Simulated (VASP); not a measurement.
# NdAl (Pm-3m) in VASP: a series of runs

Runs on NdAl. Level: LDA. Tasks: single point.

Everything below comes from runs of VASP 6.6.1. Logs are shortened: lines on timing, memory, paths and dates and some standing lists are left out, and cuts for length are marked.

### 1 Starting point

Symmetry: Pm-3m, No. 221, cubic system. Conventional cell: a = 3.730 Å, b = 3.730 Å, c = 3.730 Å, α = 90.00°, β = 90.00°, γ = 90.00°. Nd (site symmetry m-3m) has 8 Al at 3.23 Å as nearest neighbours. Al (site symmetry m-3m) is surrounded by 8 Nd at 3.23 Å.

### 2 Single point, LDA, collinear spin, ferromagnetic start

Input file INCAR:

```
PREC = Accurate
ENCUT = 450
EDIFF = 1E-6
ISMEAR = 0
SIGMA = 0.02
LREAL = False
LASPH = True
NELM = 100
ALGO = Normal
ISIF = 2
LWAVE = False
LCHARG = False
ISPIN = 2
MAGMOM = 3 0
LORBIT = 11
LMAXMIX = 6
GGA = CA
ADDGRID = False
```

Input file KPOINTS:

```
Automatic mesh
0
Gamma
  6 6 6
```

Input file POSCAR:

```
NdAl
1.0
    3.7300000000      0.0000000000      0.0000000000
    0.0000000000      3.7300000000      0.0000000000
    0.0000000000      0.0000000000      3.7300000000
Nd Al
1 1
Direct
    0.5000000000      0.5000000000      0.5000000000
    0.0000000000      0.0000000000      0.0000000000
```

Potentials or basis: VASP PAW PBE potentials, release 64 (Nd, Al).

Run with:

```console
$ cat potpaw_PBE.64/Nd/POTCAR potpaw_PBE.64/Al/POTCAR > POTCAR
$ mpirun -np 1 vasp_std > vasp.out
```

OUTCAR:

```text
PREC = Accurate
   ENCUT = 450
   EDIFF = 1E-6
   ISMEAR = 0
   LREAL = False
   LASPH = True
   NELM = 100
   ISIF = 2
   ISPIN = 2
   LORBIT = 11
   GGA = CA

 Found     20 irreducible k-points:

 Following reciprocal coordinates:
            Coordinates               Weight
  0.000000  0.000000  0.000000      1.000000
  0.166667  0.000000  0.000000      6.000000
  0.333333  0.000000  0.000000      6.000000
  0.500000  0.000000  0.000000      3.000000
  0.166667  0.166667  0.000000     12.000000
  0.333333  0.166667  0.000000     24.000000
   k-points           NKPTS =     20   k-points in BZ     NKDIM =     20   number of bands    NBANDS=     14
   number of dos      NEDOS =    301   number of ions     NIONS =      2
   total plane-waves  NPLWV =  21952
   dimension x,y,z NGX =    28 NGY =   28 NGZ =   28
   dimension x,y,z NGXF=    56 NGYF=   56 NGZF=   56
   ions per type =               1   1
   NGX,Y,Z   is equivalent  to a cutoff of  12.48, 12.48, 12.48 a.u.
   NGXF,Y,Z  is equivalent  to a cutoff of  24.96, 24.96, 24.96 a.u.
 SYSTEM =  unknown system
   PREC   = accura    normal or accurate (medium, high low for compatibility)
   ISTART =      0    job   : 0-new  1-cont  2-samecut
   ICHARG =      2    charge: 1-file 2-atom 10-const
   ISPIN  =      2    spin polarized calculation?
   LNONCOLLINEAR =      F non collinear calculations
   LSORBIT =      F    spin-orbit coupling
   LASPH  =      T    aspherical Exc in radial PAW
   ENCUT  =  450.0 eV  33.07 Ry    5.75 a.u.   6.45  6.45  6.45*2*pi/ulx,y,z
   NELM   =    100;   NELMIN=  2; NELMDL= -5     # of ELM steps
   EDIFF  = 0.1E-05   stopping-criterion for ELM
   LREAL  =      F    real-space projection
   EDIFFG = 0.1E-04   stopping-criterion for IOM
   NSW    =      0    number of steps for IOM
   IBRION =     -1    ionic relax: 0-MD 1-quasi-New 2-CG
   NFREE  =      0    steps in history (QN), initial steepest desc. (CG)
   ISIF   =      2    stress and relaxation
   ISYM   =      2    0-nonsym 1-usesym 2-fastsym
   POTIM  = 0.5000    time-step for ionic-motion
   TEBEG  =    0.0;   TEEND  =   0.0 temperature during run
   PSTRESS=    0.0 pullay stress
   NELECT =      17.0000    total number of electrons
   NUPDOWN=      -1.0000    fix difference up-down
   EMIN   =  10.00;   EMAX   =-10.00  energy-range for DOS
   EFERMI =   0.00;   METHOD = LEGACY
   ISMEAR =     0;   SIGMA  =   0.02  broadening in eV -4-tet -1-fermi 0-gaus
   EFERMI_NEDOS =   21; number of points for ismear=-14 and -15
   IALGO  =     38    algorithm
   IMIX   =      4    mixing-type and parameters
     AMIX     =   0.40;   BMIX     =  1.00
     AMIX_MAG =   1.60;   BMIX_MAG =  1.00
  volume/ion in A,a.u.               =      25.95       175.10
  Fermi-wavevector in a.u.,A,eV,Ry     =   1.128537  2.132625 17.328309  1.273595
  Thomas-Fermi vector in A             =   2.265227
   LORBIT       =     11    0 simple, 1 ext, 2 COOP (PROOUT), +10 PAW based schemes
   GGA     = CA    functional components
   LHFCALC =     F    Hartree Fock is set to
   AEXX    =    0.0000 exact exchange contribution
   IVDW    =     0    specifies the selected vdW correction
   LEPSILON=     F    determine dielectric tensor
[... 28 lines left out ...]

 k-point     1 :       0.0000    0.0000    0.0000
  band No.  band energies     occupation
      1     -31.9316      1.00000
      2     -13.0214      1.00000
      3     -13.0214      1.00000
      4     -13.0214      1.00000
      5      -1.7594      1.00000
      6       4.4250      1.00000
      7       4.4250      1.00000
      8       4.8695      1.00000
      9       4.8695      1.00000
     10       4.8695      1.00000
     11       4.9138      0.97718
     12       5.1465      0.00000
     13       5.1465      0.00000
     14       5.1465      0.00000
[... 71 lines left out ...]
      1     -31.8935      1.00000
      2     -13.4510      1.00000
      3     -13.1243      1.00000
      4     -12.9646      1.00000
      5      -0.0856      1.00000
      6       3.1944      1.00000
      7       4.6915      1.00000
      8       4.8273      1.00000
      9       4.8802      0.99999
     10       4.9035      0.99675
     11       4.9902      0.00033
     12       5.2133      0.00000
     13       5.2136      0.00000
     14       5.3831      0.00000

 [... further k-points ...]

 spin component 2

 k-point     1 :       0.0000    0.0000    0.0000
  band No.  band energies     occupation
      1     -30.5412      1.00000
      2     -11.9303      1.00000
      3     -11.9303      1.00000
      4     -11.9303      1.00000
      5      -1.5994      1.00000
      6       4.8323      1.00000
      7       4.8323      1.00000
      8       6.8052      0.00000
      9       6.8052      0.00000
     10       6.8052      0.00000
     11       6.8313      0.00000
     12       6.8313      0.00000
     13       6.8313      0.00000
     14       7.3859      0.00000
[... 71 lines left out ...]
      1     -30.4984      1.00000
      2     -12.4103      1.00000
      3     -12.0442      1.00000
      4     -11.8657      1.00000
      5       0.0928      1.00000
      6       3.4695      1.00000
      7       5.2468      0.00000
      8       6.3271      0.00000
      9       6.5561      0.00000
     10       6.7762      0.00000
     11       6.8581      0.00000
     12       6.8635      0.00000
     13       7.0092      0.00000
     14       7.2890      0.00000

 [... further k-points ...]
[... 5 lines left out ...]
  --------------------------------------------------------------------------------------
  -------------------------------------------------------------------------------------
  Total       -1.6446814     -1.6446814     -1.6446814     -0.0000000     -0.0000000      0.0000000
  in kB      -50.7768645    -50.7768645    -50.7768645     -0.0000000     -0.0000000      0.0000000
  external PRESSURE =     -50.7768645 kB  Pullay stress =       0.0000000 kB

 VOLUME and BASIS-vectors are now :
 -----------------------------------------------------------------------------
  energy-cutoff  :      450.00
  volume of cell :       51.90
      direct lattice vectors                 reciprocal lattice vectors
     3.730000000  0.000000000  0.000000000     0.268096515  0.000000000  0.000000000
     0.000000000  3.730000000  0.000000000     0.000000000  0.268096515  0.000000000
     0.000000000  0.000000000  3.730000000     0.000000000  0.000000000  0.268096515

 POSITION                                       TOTAL-FORCE (eV/Angst)
 -----------------------------------------------------------------------------------
      1.86500      1.86500      1.86500         0.000000      0.000000      0.000000
      0.00000      0.00000      0.00000         0.000000      0.000000      0.000000
 -----------------------------------------------------------------------------------
    total drift:                                0.000000      0.000000      0.000000

  FREE ENERGIE OF THE ION-ELECTRON SYSTEM (eV)
  ---------------------------------------------------
  free  energy   TOTEN  =       -11.5266838867 eV

  energy  without entropy=      -11.5213555729  energy(sigma->0) =      -11.52401973

 total charge

# of ion       s       p       d       f       tot
--------------------------------------------------
    1        1.986   5.373   0.527   3.258  11.145
    2        0.465   0.319   0.000   0.000   0.784
--------------------------------------------------
tot          2.451   5.692   0.527   3.258  11.929

 magnetization (x)

# of ion       s       p       d       f       tot
--------------------------------------------------
    1       -0.002  -0.108   0.065   3.162   3.117
    2       -0.007   0.001   0.000   0.000  -0.007
--------------------------------------------------
tot         -0.009  -0.108   0.065   3.162   3.111
```

Wall time 62 s (1 thread of Intel Xeon Platinum 8375C at 2.90GHz (Ice Lake), shared host); peak memory 0.16 GiB.

The run converged, but some of its settings lie outside the range that counts as converged, so its numbers aren't taken as properties of the crystal.

Results:

* Free energy: -11.5267 eV
* Pressure: -5.1 GPa
* Band gap on the k mesh: none (metal or under the smearing width)
* Net moment: 3.52 μB per cell
* Site moments: Nd +3.12; Al -0.01 μB
* Valence electrons inside the program's atomic spheres: Nd 11.14; Al 0.78

Caveat: the magnetic or orbital state may not be the lowest; the PAW data sets were made with another functional, which shifts forces and pressure a little; spin-orbit coupling is left out, which moves the levels of the heavy elements; without U or exact exchange the f levels are misplaced, which can shift volumes.

### 3 Single point, LDA, collinear spin, ferromagnetic start

Changes to INCAR since step 2:

```diff
@@ -1,2 +1,2 @@
-PREC = Accurate
+PREC = Low
 ENCUT = 450
@@ -4,3 +4,3 @@
 ISMEAR = 0
-SIGMA = 0.02
+SIGMA = 0.15
 LREAL = False
```

KPOINTS is that of step 2.

POSCAR is that of step 2.

Potentials or basis: VASP PAW PBE potentials, release 64 (Nd, Al).

Run with:

```console
$ cat potpaw_PBE.64/Nd/POTCAR potpaw_PBE.64/Al/POTCAR > POTCAR
$ mpirun -np 1 vasp_std > vasp.out
```

OUTCAR:

```text
PREC = Low
   ENCUT = 450
   EDIFF = 1E-6
   ISMEAR = 0
   LREAL = False
   LASPH = True
   NELM = 100
   ISIF = 2
   ISPIN = 2
   LORBIT = 11
   GGA = CA

 Found     20 irreducible k-points:

 Following reciprocal coordinates:
            Coordinates               Weight
  0.000000  0.000000  0.000000      1.000000
  0.166667  0.000000  0.000000      6.000000
  0.333333  0.000000  0.000000      6.000000
  0.500000  0.000000  0.000000      3.000000
  0.166667  0.166667  0.000000     12.000000
  0.333333  0.166667  0.000000     24.000000
   k-points           NKPTS =     20   k-points in BZ     NKDIM =     20   number of bands    NBANDS=     14
   number of dos      NEDOS =    301   number of ions     NIONS =      2
   total plane-waves  NPLWV =   8000
   dimension x,y,z NGX =    20 NGY =   20 NGZ =   20
   dimension x,y,z NGXF=    24 NGYF=   24 NGZF=   24
   ions per type =               1   1
   NGX,Y,Z   is equivalent  to a cutoff of   8.91,  8.91,  8.91 a.u.
   NGXF,Y,Z  is equivalent  to a cutoff of  10.70, 10.70, 10.70 a.u.
 SYSTEM =  unknown system
   PREC   = low       normal or accurate (medium, high low for compatibility)
   ISTART =      0    job   : 0-new  1-cont  2-samecut
[... 267 lines left out ...]
     10       6.7852      0.00000
     11       6.8676      0.00000
     12       6.8742      0.00000
     13       7.0139      0.00000
     14       7.2753      0.00000

 [... further k-points ...]
[... 5 lines left out ...]
  --------------------------------------------------------------------------------------
  -------------------------------------------------------------------------------------
  Total       -1.5268617     -1.5268617     -1.5268617      0.0000000     -0.0000000      0.0000000
  in kB      -47.1393708    -47.1393708    -47.1393708      0.0000000     -0.0000000      0.0000000
  external PRESSURE =     -47.1393708 kB  Pullay stress =       0.0000000 kB

 VOLUME and BASIS-vectors are now :
 -----------------------------------------------------------------------------
  energy-cutoff  :      450.00
  volume of cell :       51.90
      direct lattice vectors                 reciprocal lattice vectors
     3.730000000  0.000000000  0.000000000     0.268096515  0.000000000  0.000000000
     0.000000000  3.730000000  0.000000000     0.000000000  0.268096515  0.000000000
     0.000000000  0.000000000  3.730000000     0.000000000  0.000000000  0.268096515

 POSITION                                       TOTAL-FORCE (eV/Angst)
 -----------------------------------------------------------------------------------
      1.86500      1.86500      1.86500         0.000000      0.000000      0.000000
      0.00000      0.00000      0.00000         0.000000      0.000000      0.000000
 -----------------------------------------------------------------------------------
    total drift:                                0.000000      0.000000     -0.000000

  FREE ENERGIE OF THE ION-ELECTRON SYSTEM (eV)
  ---------------------------------------------------
  free  energy   TOTEN  =       -11.5987472984 eV

  energy  without entropy=      -11.4783655193  energy(sigma->0) =      -11.53855641

 total charge

# of ion       s       p       d       f       tot
--------------------------------------------------
    1        1.986   5.372   0.531   3.258  11.147
    2        0.465   0.318   0.000   0.000   0.783
--------------------------------------------------
tot          2.452   5.689   0.531   3.258  11.930

 magnetization (x)

# of ion       s       p       d       f       tot
--------------------------------------------------
    1       -0.002  -0.108   0.061   3.164   3.114
    2       -0.007   0.002   0.000   0.000  -0.005
--------------------------------------------------
tot         -0.009  -0.106   0.061   3.164   3.109
```

OSZICAR:

```text
N       E                     dE             d eps       ncg     rms          rms(c)
DAV:   1     0.130162322551E+03    0.13016E+03   -0.59334E+03  1190   0.229E+03
DAV:   2     0.221195329942E+01   -0.12795E+03   -0.12397E+03  1808   0.331E+02
DAV:   3    -0.113029927451E+02   -0.13515E+02   -0.13221E+02  1800   0.160E+02
[... 12 lines left out ...]
DAV:  16    -0.115987393944E+02   -0.53451E-03   -0.63030E-03  2128   0.125E+00    0.331E-01
DAV:  17    -0.115987606522E+02   -0.21258E-04   -0.83621E-04  2088   0.453E-01    0.208E-01
DAV:  18    -0.115987421869E+02    0.18465E-04   -0.13943E-04  2096   0.175E-01    0.613E-02
DAV:  19    -0.115987466307E+02   -0.44438E-05   -0.13007E-05  1940   0.547E-02    0.157E-02
DAV:  20    -0.115987472984E+02   -0.66769E-06   -0.70895E-06  1994   0.470E-02
   1 F= -.11598747E+02 E0= -.11538556E+02  d E =-.120382E+00  mag=     3.5053
```

Run time: 28 s. Hardware: 1 thread of Intel Xeon Platinum 8375C at 2.90GHz (Ice Lake), shared host; peak memory 0.13 GiB.

These settings aren't checked as converged: the numbers below hold their error.

What came out:

```
Free energy                                           : -11.5987 eV
Pressure                                              : -4.7 GPa
Band gap on the k mesh                                : none (metal or under the smearing width)
Net moment                                            : 3.50 μB per cell
Site moments                                          : Nd +3.11; Al -0.01 μB
Valence electrons inside the program's atomic spheres : Nd 11.15; Al 0.78
```

Caveat: the magnetic or orbital state may not be the lowest; the PAW data sets were made with another functional, which shifts forces and pressure a little; spin-orbit coupling is left out, which moves the levels of the heavy elements; without U or exact exchange the f levels are misplaced, which can shift volumes.

(Part 1 of 2 ends here.)
